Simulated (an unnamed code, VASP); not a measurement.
# Cross-check of SnSe2 between VASP and the unnamed code

One calculation is typed for both programs; each brings its own data sets. How far apart do they land? Of the first pair: The structure shown is the start of the unnamed-code relaxation below; VASP solves that cell, so the two are compared at the walk's first step.

Method: plane waves, with VASP 6.6.1 beside it; PBE with D3(BJ), in the unnamed code.

### 1. Set-up

It takes space group P-3m1 (No. 164, trigonal). Conventional cell: a = 3.804 Å, b = 3.804 Å, c = 5.875 Å, α = 90.00°, β = 90.00°, γ = 120.00°. Nearest to Se lie 3 Sn at 2.71 Å. Nearest to Sn lie 6 Se at 2.71 Å. Farther neighbours and most contacts between anions are not listed.

### 2. The unnamed code: relaxation, PBE with D3(BJ)

The unnamed code runs on its PAW soft_1 files.

The two programs are compared at the cell with which this relaxation starts, whose forces are those of its first step.

Input file input.yaml:

```yaml
crystal:
  lattice:
    - [3.8043692109, 0.0, 0.0]
    - [-1.9021846054, 3.294680382, 0.0]
    - [0.0, 0.0, 5.8747827064]
  atoms:
    - { symbol: Se, position: [0.3333333333, 0.6666666667, 0.2692765738] }
    - { symbol: Se, position: [0.6666666667, 0.3333333333, 0.7307234262] }
    - { symbol: Sn, position: [0.0, 0.0, 0.0] }
kpoints:
  mp_grid: { grid: [21, 21, 10] }
hamiltonian:
  xc: pbe
  dispersion: d3bj
  pseudopotentials: { kind: paw, paw: { folder: soft_1 } }
scf:
  occupations: { method: gaussian, width: 0.02 }
output:
  forces: true
  stress: true
  eigenvalues: true
relax:
  adjacent_minimum: "off"
  f_tol: 0.001
  max_steps: 60
  cell: { stress_tol: 0.01, fix: [volume] }
```

On the command line:

```console
dft run input.yaml --threads 4 --pin off --max-ram 10240MiB --backend cpu --events-out ev --progress --plain --runs-dir out
```

Numbers of over 12 decimals in the logs are rounded to 6 here.

Log:

```text
Engine: dft, aarch64-unknown-linux-gnu
Pseudopotentials: kind: paw
Pseudopotential: Se, paw, valence charge 16, recommended cutoff 420 eV (normal), soft_1/Se.paw
Pseudopotential: Sn, paw, valence charge 14, recommended cutoff 420 eV (normal), soft_1/Sn.paw
Functional definition: PBE
  parameter kappa = 0.804
  parameter beta = 0.066725
  exchange = pbe_x(kappa = kappa, mu = beta*pi^2/3)
  correlation = pbe_c(beta = beta)
Crystal: 3 atoms, lattice volume = 73.636 Å³
Basis set: ecut = 420 eV, 1435 PW (Γ), exchange–correlation on 54×54×80 points (8 copies of the dense FFT grid, shifted against one another)
Bands: 28, of which v1, the nominal top of the filled ones, is band 23 counted from 1 (22 counted from 0)
Symmetry: 12 space group operations
Space group: P-3m1 (ITA 164), of the structure as read, at distance tolerance 4.2e-5 Å
k-points: 436 of 4410
Non-local potential: Se, projectors of the file, l = 0: 2, l = 1: 2, l = 2: 3, l = 3: 1
Non-local potential: Sn, projectors of the file, l = 0: 2, l = 1: 2, l = 2: 2, l = 3: 1
PAW form: soft (Blöchl's): semilocal exchange-correlation on the pseudo side does not see the compensation charge
PAW one-centre angular grid: Se, 590 points (default); XC on 64 Gauss nodes
PAW one-centre angular grid: Sn, 590 points (default); XC on 64 Gauss nodes
Initial density: superposition of atomic densities (chi_scale 0.1, normalization cell, long waves kept (reshape's long-wave potential 0.07 eV rms))
Initial wavefunctions: pseudopotential atomic-orbital guess
Functional: x = pbe(κ = 0.804, μ = 0.219515), c = pbe(β = 0.066725)
SCF iter   1: F=—  HF=-16964.893167 eV  |F-HF|=—  |Δ(HF+E_count)|=         —  Δρ=3.31e-2  dr2=1.58e0  ethr=3.10e-3  ⟨swp⟩=7.1  Hψ=55926  notcnv=0
preconditioner: auto → Resta (q_TF=auto, 2.523 Å⁻¹)  ε∞=4.0  [insulator: Δε(μ)=0.121 eV  Ē_g=9.924 eV  σ=0.020 eV  W_gap=1.00  n_scr=22 (ndim 8)  ℏωp=17.3 eV  f_vac=0.017  D(μ)=0.00/eV (n_scr^D=0)  ε∞_Penn≈4.0]
SCF iter   2: F=—  HF=-16964.554767 eV  |F-HF|=—  |Δ(HF+E_count)|=   3.38e-1  Δρ=1.68e-2  dr2=2.38e-1  ethr=3.10e-3  ⟨swp⟩=2.1  Hψ=17563  notcnv=0  defer=434
SCF iter   3: F=—  HF=-16964.503709 eV  |F-HF|=—  |Δ(HF+E_count)|=   5.11e-2  Δρ=5.24e-3  dr2=1.64e-2  ethr=5.18e-4  ⟨swp⟩=2.1  Hψ=15571  notcnv=0  defer=434
SCF iter   4: F=—  HF=-16964.504127 eV  |F-HF|=—  |Δ(HF+E_count)|=   4.18e-4  Δρ=1.10e-3  dr2=1.30e-3  ethr=3.57e-5  ⟨swp⟩=2.1  Hψ=23501  notcnv=0  defer=434
SCF iter   5: F=—  HF=-16964.504318 eV  |F-HF|=—  |Δ(HF+E_count)|=   1.91e-4  Δρ=5.11e-4  dr2=1.90e-4  ethr=2.83e-6  ⟨swp⟩=2.0  Hψ=23550  notcnv=0  defer=434
SCF iter   6: F=—  HF=-16964.504592 eV  |F-HF|=—  |Δ(HF+E_count)|=   2.75e-4  Δρ=1.37e-4  dr2=1.68e-5  ethr=4.14e-7  ⟨swp⟩=2.2  Hψ=21829  notcnv=0  defer=434
SCF iter   7: F=—  HF=-16964.504613 eV  |F-HF|=—  |Δ(HF+E_count)|=   2.05e-5  Δρ=3.97e-5  dr2=1.11e-6  ethr=3.65e-8  ⟨swp⟩=2.9  Hψ=22355  notcnv=0  defer=434
SCF iter   8: F=-16964.504616 eV  HF=-16964.504616 eV  |F-HF|=1.40e-7  |Δ(HF+E_count)|=   3.25e-6  Δρ=7.67e-6  dr2=7.75e-8  ethr=2.17e-10  ⟨swp⟩=9.6  Hψ=63168  notcnv=0
SCF 1 converged in 8 iterations: F = -16964.504616 eV  dr2 = 7.75e-8
  greatest PAW one-centre occupation: 1.000 electrons in one spin orbital (limit 2), on the Se atom at site 1 (counted from 0), in its partial waves of l = 2
relax step   1: F+E_penalty+E_count = -16964.50461624 eV  Δ(F+E_penalty+E_count) = +0.000e0 eV  max|allowed force component| = 1.626e-1 eV/Å  Δτ_max = 0.0000 Å  P = +2.162 GPa  Ω = 73.636 Å³  fix = [volume]  reactions: volume +2.162 GPa  (8 SCF iters, dr2 threshold 1.00e-7 eV, accepted)
[...]
relax step   3: F+E_penalty+E_count = -16964.50813292 eV  Δ(F+E_penalty+E_count) = -3.517e-3 eV  max|allowed force component| = 1.121e-2 eV/Å  Δτ_max = 0.0226 Å  P = +1.417 GPa  Ω = 73.636 Å³  energy of the carried Pulay correction = +3.668e-18 eV  fix = [volume]  reactions: volume +1.417 GPa  (10 SCF iters, accepted)
[...]
relax step   4: F+E_penalty+E_count = -16964.50818072 eV  Δ(F+E_penalty+E_count) = -4.780e-5 eV  max|allowed force component| = 2.227e-3 eV/Å  Δτ_max = 0.0001 Å  P = +1.419 GPa  Ω = 73.636 Å³  energy of the carried Pulay correction = +1.834e-18 eV  fix = [volume]  reactions: volume +1.419 GPa  (4 SCF iters, dr2 threshold 2.28e-8 eV, accepted)
[...]
relax step   5: F+E_penalty+E_count = -16964.50818374 eV  Δ(F+E_penalty+E_count) = -3.026e-6 eV  max|allowed force component| = 3.422e-4 eV/Å  Δτ_max = 0.0000 Å  P = +1.419 GPa  Ω = 73.636 Å³  energy of the carried Pulay correction = +3.668e-18 eV  fix = [volume]  reactions: volume +1.419 GPa  (4 SCF iters, dr2 threshold 1.34e-9 eV, accepted)
[...]
relax step   6: F+E_penalty+E_count = -16964.50818278 eV  Δ(F+E_penalty+E_count) = +9.611e-7 eV  max|allowed force component| = 3.428e-4 eV/Å  Δτ_max = 0.0000 Å  P = +1.419 GPa  Ω = 73.636 Å³  fix = [volume]  reactions: volume +1.419 GPa  stress off target by 1.94e-3 GPa on what of the cell is left free  SCF on the basis re-selected at this cell (its energy is not comparable with the rows above)  (7 SCF iters)
basis re-selected at this cell: Δ(F+E_penalty+E_count) = +9.611e-7 eV, ΔP = -0.000 GPa vs the last step (what re-selecting the basis moved, of the pressure what is left beyond the Pulay correction that the steps carried, after the strain that the cell walked since its last selection, with what the two solves' SCF thresholds leave and, on support functions, any second-order correction that the steps lacked; it is no m [...]
SCF converged after 7 iterations
Free energy (F): -16964.508183 eV
Harris-Foulkes:  -16964.508183 eV  (|F-HF|=3.64e-12)
Internal energy: -16964.508183 eV  (E = F + TS)
E sigma→0 (E₀):  -16964.508183 eV
Fermi energy:    9.038744 eV
--- Per-component energies (eV) ---
  E_band       = -836.990244
  E_kinetic    = 390.695130
  E_local      = -6279.904174  (includes V_loc(G=0)·N_el)
  E_nonlocal   = -563.528155
  E_hartree    = 3289.823924
  E_xc         = -296.011536
  E_vxc        = -261.118686  (∫ρ·V_xc dr)
  E_paw        = -8631.575895  (= ΣΔE_a)
  E_vpaw       = -702.781752  (= ΣTr[D̂ρ^β])
  E_aug_tail   = -0.000476  (compensation charges beyond the density's cutoff)
  E_ewald      = -4872.866038
  E_disp       = -1.140963  (pairwise vdW)
  E_smearing   = -0.000000  (= −TS)
  E_closure    = 0.000000  (closes the sum)
  Σ components = -16964.508183   (vs F -16964.508183, Δ=0.00e0)
--- Forces (eV/Å), atoms counted from 1 ---
  atom   1  Se     0.00000000     0.00000000     0.00034277
  atom   2  Se    -0.00000000    -0.00000000    -0.00034277
  atom   3  Sn     0.00000000     0.00000000     0.00000000
  max |Σ_I F_I| component: 3.47e-18 eV/Å
--- Stress (GPa, compression-positive) ---
        1.420162       0.000000      -0.000000
        0.000000       1.420162      -0.000000
       -0.000000      -0.000000       1.417247
  P = ⅓ Tr σ = 1.4192 GPa (14.192 kbar)
--- Band table (eV; the first three rows and the last of 436) ---
  k-point 0: bands = [... 19 lower, 8.0434, 8.1243, 8.1243, 8.7821, 9.5103, 11.7355, 13.3267, 13.3267, ... 1 higher]
  k-point 1: bands = [... 19 lower, 7.9811, 8.1985, 8.1985, 8.3433, 9.8838, 11.7395, 13.2735, 13.2735, ... 1 higher]
  k-point 2: bands = [... 19 lower, 7.9078, 7.9078, 8.3037, 8.3037, 10.3989, 11.7428, 13.1397, 13.1397, ... 1 higher]
  k-point 435: bands = [... 19 lower, 4.2368, 4.7183, 8.4904, 8.4904, 11.1401, 12.9058, 12.9058, 14.3742, ... 1 higher]
--- Relaxed structure (5 steps of the walk, 4 accepted, 1 SCFs on fresh bases) ---
  F+E_penalty+E_count = -16964.50818278 eV   max|allowed force component| = 3.428e-4 eV/Å   (the final SCF, on the basis selected at the relaxed cell)
  cell:  # Å, volume = 73.6356 Å³
    - [3.819641, -2.898339993035642e-11, 0]
    - [-1.909820, 3.307906, 0]
    - [0, 0, 5.827900]
  atoms:
    - { symbol: Se, position: [0.333333, 0.666667, 0.273142] }
    - { symbol: Se, position: [0.666667, 0.333333, 0.726858] }
    - { symbol: Sn, position: [0, 0, 0] }
```

Run time: 70 s. Hardware: 4 threads of Arm Neoverse V1, shared host; peak memory 0.9 GiB.

The column dr2 measures how far the density is from self-consistency, as an energy; F and HF (Harris–Foulkes) agree once it is small.

### 3. VASP: single point, PBE with D3(BJ), start cell, pair 1

The same cell, functional, mesh and smearing now go to VASP, with its own data sets.

Lines of VASP's logs that name or quote its potential files are left out.

Input file INCAR:

```
SYSTEM = SnSe2
PREC = Accurate
ENCUT = 400
EDIFF = 1E-06
NELM = 120
ISMEAR = 0
SIGMA = 0.02
LREAL = .FALSE.
ALGO = Normal
GGA = PE
IVDW = 12
NBANDS = 19
LORBIT = 11
LWAVE = .FALSE.
LCHARG = .FALSE.
ISIF = 2
LASPH = .TRUE.
GGA_COMPAT = .FALSE.
EFERMI = MIDGAP
KPAR = 2
```

Input file POSCAR:

```
SnSe2
1.0
    3.8043690000      0.0000000000      0.0000000000
   -1.9021850000      3.2946800000      0.0000000000
    0.0000000000      0.0000000000      5.8747830000
Se Sn
2 1
Direct
    0.3333335221      0.6666668690      0.2692764992
    0.6666668925      0.3333334345      0.7307233305
    0.0000000000      0.0000000000      0.0000000000
```

Input file KPOINTS:

```
Automatic mesh
0
Gamma
21 21 10
0 0 0
```

Potentials, in the order of the species: Se and Sn_d (PBE family, release 64).

On the command line:

```console
mpirun -np 2 vasp_std
```

Log:

```text
[banner, memory and clock lines left out]
running    2 mpi-ranks, on    1 nodes
 distrk:  each k-point on    1 cores,    2 groups
 distr:  one band on    1 cores,    1 groups

 POSCAR found type information on POSCAR SeSn
 POSCAR found :  2 types and       3 ions
 LDA part: xc-table for (Slater+PW92), standard interpolation
 POSCAR, INCAR and KPOINTS ok, starting setup
 FFT: planning ... GRIDC
 FFT: planning ... GRID_SOFT
 FFT: planning ... GRID
 WAVECAR not read
 entering main loop
       N       E                     dE             d eps       ncg     rms          rms(c)
DAV:   1     0.182930432094E+03    0.18293E+03   -0.10697E+04 16847   0.133E+03
DAV:   2     0.763885580619E+01   -0.17529E+03   -0.16983E+03 18011   0.345E+02
DAV:   3    -0.113726101738E+02   -0.19011E+02   -0.18447E+02 20354   0.106E+02
DAV:   4    -0.119732744958E+02   -0.60066E+00   -0.59944E+00 19446   0.200E+01
DAV:   5    -0.119872577086E+02   -0.13983E-01   -0.13982E-01 22450   0.315E+00    0.515E+00
DAV:   6    -0.117566552635E+02    0.23060E+00   -0.49838E-01 24663   0.754E+00    0.332E+00
DAV:   7    -0.117405516681E+02    0.16104E-01   -0.15003E-01 18661   0.250E+00    0.104E+00
DAV:   8    -0.117407178007E+02   -0.16613E-03   -0.11193E-02 19801   0.102E+00    0.284E-01
DAV:   9    -0.117411711651E+02   -0.45336E-03   -0.15037E-03 17999   0.278E-01    0.859E-02
DAV:  10    -0.117411756016E+02   -0.44365E-05   -0.11607E-04 21098   0.757E-02    0.327E-02
DAV:  11    -0.117412036912E+02   -0.28090E-04   -0.45622E-05 17171   0.382E-02    0.811E-03
DAV:  12    -0.117412038340E+02   -0.14282E-06   -0.20159E-06 16399   0.112E-02
   1 F= -.12881175E+02 E0= -.12881175E+02  d E =-.436198E-27
```

OUTCAR, selected parts (step 3):

```text
ion  position               nearest neighbor table
   1  0.333  0.667  0.269-   3 2.71   3 2.71   3 2.71
   2  0.667  0.333  0.731-   3 2.71   3 2.71   3 2.71
   3  0.000  0.000  0.000-   1 2.71   1 2.71   2 2.71   2 2.71   1 2.71   2 2.71

  LATTYP: Found a hexagonal cell.
 ALAT       =     3.8043690000
 C/A-ratio  =     1.5442200796

 Subroutine GETGRP returns: Found 12 space group operations
 (whereof 12 operations were pure point group operations)

The static configuration has the point symmetry D_3d.

 Found    436 irreducible k-points:

   k-points           NKPTS =    436   k-points in BZ     NKDIM =    436   number of bands    NBANDS=     19

   dimension x,y,z NGX =    28 NGY =   28 NGZ =   40
   dimension x,y,z NGXF=    56 NGYF=   56 NGZF=   80

   ENCUT  =  400.0 eV  29.40 Ry    5.42 a.u.   6.20  6.20  9.58*2*pi/ulx,y,z

   NELECT =      26.0000    total number of electrons

 k-points in reciprocal lattice and weights: Automatic mesh
   0.00000000  0.00000000  0.00000000       0.000
   0.04761905  0.00000000  0.00000000       0.001
   0.09523810 -0.00000000  0.00000000       0.001
   0.14285714  0.00000000  0.00000000       0.001
   0.19047619 -0.00000000  0.00000000       0.001
   0.23809524  0.00000000  0.00000000       0.001
   0.28571429 -0.00000000  0.00000000       0.001
   0.33333333  0.00000000  0.00000000       0.001
   0.38095238 -0.00000000  0.00000000       0.001
[...]
0.33333333  0.28571429  0.50000000       0.003
   0.33333333  0.33333333  0.50000000       0.000

 average (electrostatic) potential at core
       1 -52.8843       2 -52.8843       3-102.1411

 E-fermi :   5.1348

 k-point     1 :       0.0000    0.0000    0.0000
  band No.  band energies     occupation
    ...
      9       4.1373      2.00000
     10       4.1373      2.00000
     11       4.2694      2.00000
     12       4.2694      2.00000
     13       4.8584      2.00000
     14       5.6925      0.00000
     15       7.8210      0.00000
     16       9.4416      0.00000
     17       9.4416      0.00000
     18      13.0348      0.00000
    ...

 k-point     2 :       0.0476    0.0000    0.0000
  band No.  band energies     occupation
    ...
      9       3.7176      2.00000
     10       3.9420      2.00000
     11       4.1746      2.00000
     12       4.4183      2.00000
     13       4.9169      2.00000
     14       5.9771      0.00000
     15       7.9640      0.00000
     16       9.3326      0.00000
     17       9.4772      0.00000
     18      13.0741      0.00000
    ...

 k-point     3 :       0.0952   -0.0000    0.0000
  band No.  band energies     occupation
    ...
      9       3.0358      2.00000
     10       3.6653      2.00000
     11       3.8019      2.00000
     12       4.5614      2.00000
     13       4.9629      2.00000
     14       6.5004      0.00000
     15       8.2976      0.00000
     16       9.1203      0.00000
     17       9.5732      0.00000
     18      12.6993      0.00000
    ...

 Edisp (eV)   -1.13997

  Total       1.01055     1.01055     1.03841    -0.00000    -0.00000     0.00000
  in kB      21.98768    21.98768    22.59385    -0.00000    -0.00000     0.00000
  external pressure =       22.19 kB  Pullay stress =        0.00 kB

  energy-cutoff  :      400.00
  volume of cell :       73.64
      direct lattice vectors                 reciprocal lattice vectors
     3.804369000  0.000000000  0.000000000     0.262855680  0.151759847  0.000000000
    -1.902185000  3.294680000  0.000000000     0.000000000  0.303519613  0.000000000
     0.000000000  0.000000000  5.874783000     0.000000000  0.000000000  0.170219053

 POSITION                                       TOTAL-FORCE (eV/Angst)
 -----------------------------------------------------------------------------------
     -0.00000      2.19645      1.58194        -0.000000      0.000000      0.178182
      1.90219      1.09823      4.29284         0.000000      0.000000     -0.178182
      0.00000      0.00000      0.00000         0.000000      0.000000      0.000000
 -----------------------------------------------------------------------------------
    total drift:                               -0.000342     -0.000342      0.000316

  FREE ENERGIE OF THE ION-ELECTRON SYSTEM (eV)
  ---------------------------------------------------
  free  energy   TOTEN  =       -12.8811752227 eV

  energy  without entropy=      -12.8811752227  energy(sigma->0) =      -12.88117522

 total charge
# of ion       s       p       d       tot
------------------------------------------
    1        1.488   2.311   0.030   3.830
    2        1.488   2.311   0.030   3.830
    3        1.065   1.032  10.102  12.199
--------------------------------------------------
tot          4.042   5.654  10.162  19.859

[... 3 further parts left out ...]
```

The run ends at a pressure of 2.22 GPa, with forces up to 0.18 eV/Å.

### 4. Comparison

Known differences besides the potentials themselves: the data sets hold 46 valence electrons in the unnamed code (on its PAW soft_1 files) and 26 in VASP; the cutoff is 420 eV in the unnamed code and 400 eV in VASP. Total energies have different zeros and are not compared.

Forces (eV/Å; atoms numbered as in POSCAR):

```csv
atom,"unnamed code x, y, z","VASP x, y, z"
Se1,"0.000, 0.000, 0.163","0.000, 0.000, 0.178"
Se2,"0.000, 0.000, -0.163","0.000, 0.000, -0.178"
Sn3,"0.000, 0.000, 0.000","0.000, 0.000, 0.000"
```

The forces differ by 7.3 meV/Å r.m.s., which is 8.8 % of the r.m.s. force of 0.084 eV/Å (both taken over all components).

### 5. The unnamed code: relaxation, PBE with D3(BJ)

This run makes the geometry at which the two programs are then compared.

The structure compared here is the end of the unnamed-code relaxation.

This is the run of step 2 again, met here at its other cell.

### 6. VASP: single point, PBE with D3(BJ), cell relaxed in part, pair 2

The same cell, functional, mesh and smearing now go to VASP, with its own data sets.

INCAR: that of step 3 with these lines changed.

```diff
@@ -2,3 +2,3 @@
 PREC = Accurate
-ENCUT = 400
+ENCUT = 500
 EDIFF = 1E-06
```

Input file POSCAR:

```
SnSe2
1.0
    3.8196407929      0.0000000000      0.0000000000
   -1.9098203964      3.3079059600      0.0000000000
    0.0000000000      0.0000000000      5.8278998301
Se Sn
2 1
Direct
    0.3333333333      0.6666666667      0.2731416342
    0.6666666667      0.3333333333      0.7268583658
    0.0000000000      0.0000000000      0.0000000000
```

KPOINTS is that of step 3.

On the command line:

```console
mpirun -np 2 vasp_std
```

Log:

```text
[... set-up lines as in an earlier step ...]
 entering main loop
       N       E                     dE             d eps       ncg     rms          rms(c)
DAV:   1     0.199765762375E+03    0.19977E+03   -0.12083E+04 16847   0.155E+03
DAV:   2     0.105534497835E+02   -0.18921E+03   -0.18324E+03 17623   0.386E+02
DAV:   3    -0.112144814571E+02   -0.21768E+02   -0.21189E+02 20420   0.115E+02
DAV:   4    -0.119684775454E+02   -0.75400E+00   -0.75227E+00 19737   0.220E+01
[...]
DAV:  10    -0.117447924076E+02   -0.55783E-05   -0.11863E-04 20936   0.764E-02    0.320E-02
DAV:  11    -0.117448202744E+02   -0.27867E-04   -0.46006E-05 17147   0.387E-02    0.856E-03
DAV:  12    -0.117448202813E+02   -0.69754E-08   -0.21004E-06 16371   0.113E-02
   1 F= -.12885492E+02 E0= -.12885492E+02  d E =-.637385E-14
```

Parts of OUTCAR (step 6):

```text
 Edisp (eV)   -1.14067

  Total       0.69073     0.69073     0.69641     0.00000    -0.00000     0.00000
  in kB      15.02909    15.02909    15.15254     0.00000    -0.00000     0.00000
  external pressure =       15.07 kB  Pullay stress =        0.00 kB

 POSITION                                       TOTAL-FORCE (eV/Angst)
 -----------------------------------------------------------------------------------
     -0.00000      2.20527      1.59184        -0.000000      0.000000      0.014983
      1.90982      1.10264      4.23606         0.000000     -0.000000     -0.014983
      0.00000      0.00000      0.00000        -0.000000      0.000000      0.000000
 -----------------------------------------------------------------------------------
    total drift:                               -0.000000      0.000000     -0.000000

  FREE ENERGIE OF THE ION-ELECTRON SYSTEM (eV)
  ---------------------------------------------------
  free  energy   TOTEN  =       -12.8854923292 eV

  energy  without entropy=      -12.8854923292  energy(sigma->0) =      -12.88549233

[... 1 part as in an earlier step ...]

[... 2 further parts left out ...]
[key lines of the parts left out:]
E-fermi :   5.1535
```

The run ends at a pressure of 1.51 GPa, with forces up to 0.015 eV/Å.

### 7. Differences

What differs besides the data sets and the points named for the pairs above, as far as they apply: the data sets hold 46 valence electrons in the unnamed code (on its PAW soft_1 files) and 26 in VASP; the cutoff is 420 eV in the unnamed code and 500 eV in VASP; the unnamed code's pressure holds a Pulay correction, VASP's none. Total energies have different zeros and are not compared.

The two programs side by side:

```csv
quantity,unnamed code,VASP,difference
pressure (GPa),1.42,1.51,-0.09
gap on the k mesh (eV),0.196,0.191,+0.005
```

The largest component of a force difference here is 15 meV/Å. A gap on the mesh is an upper bound, since the band edges may lie between its points.

(Part 1 of 2 ends here.)

[Lines on the potential files, build, host, timing and source positions are cut from VASP's logs without a mark.]

[Logs are printed without paths, hosts, clocks, repeated set-up lines and the standing remarks that a program may print on its own settings, such as how far it seeks lower states.]

[Hosts, paths, dates, database ids (printed as entryN), source tags and the programs' standing remarks are cut or masked in the printed files.]

[VASP runs that did not converge can be left out without a line of their own.]
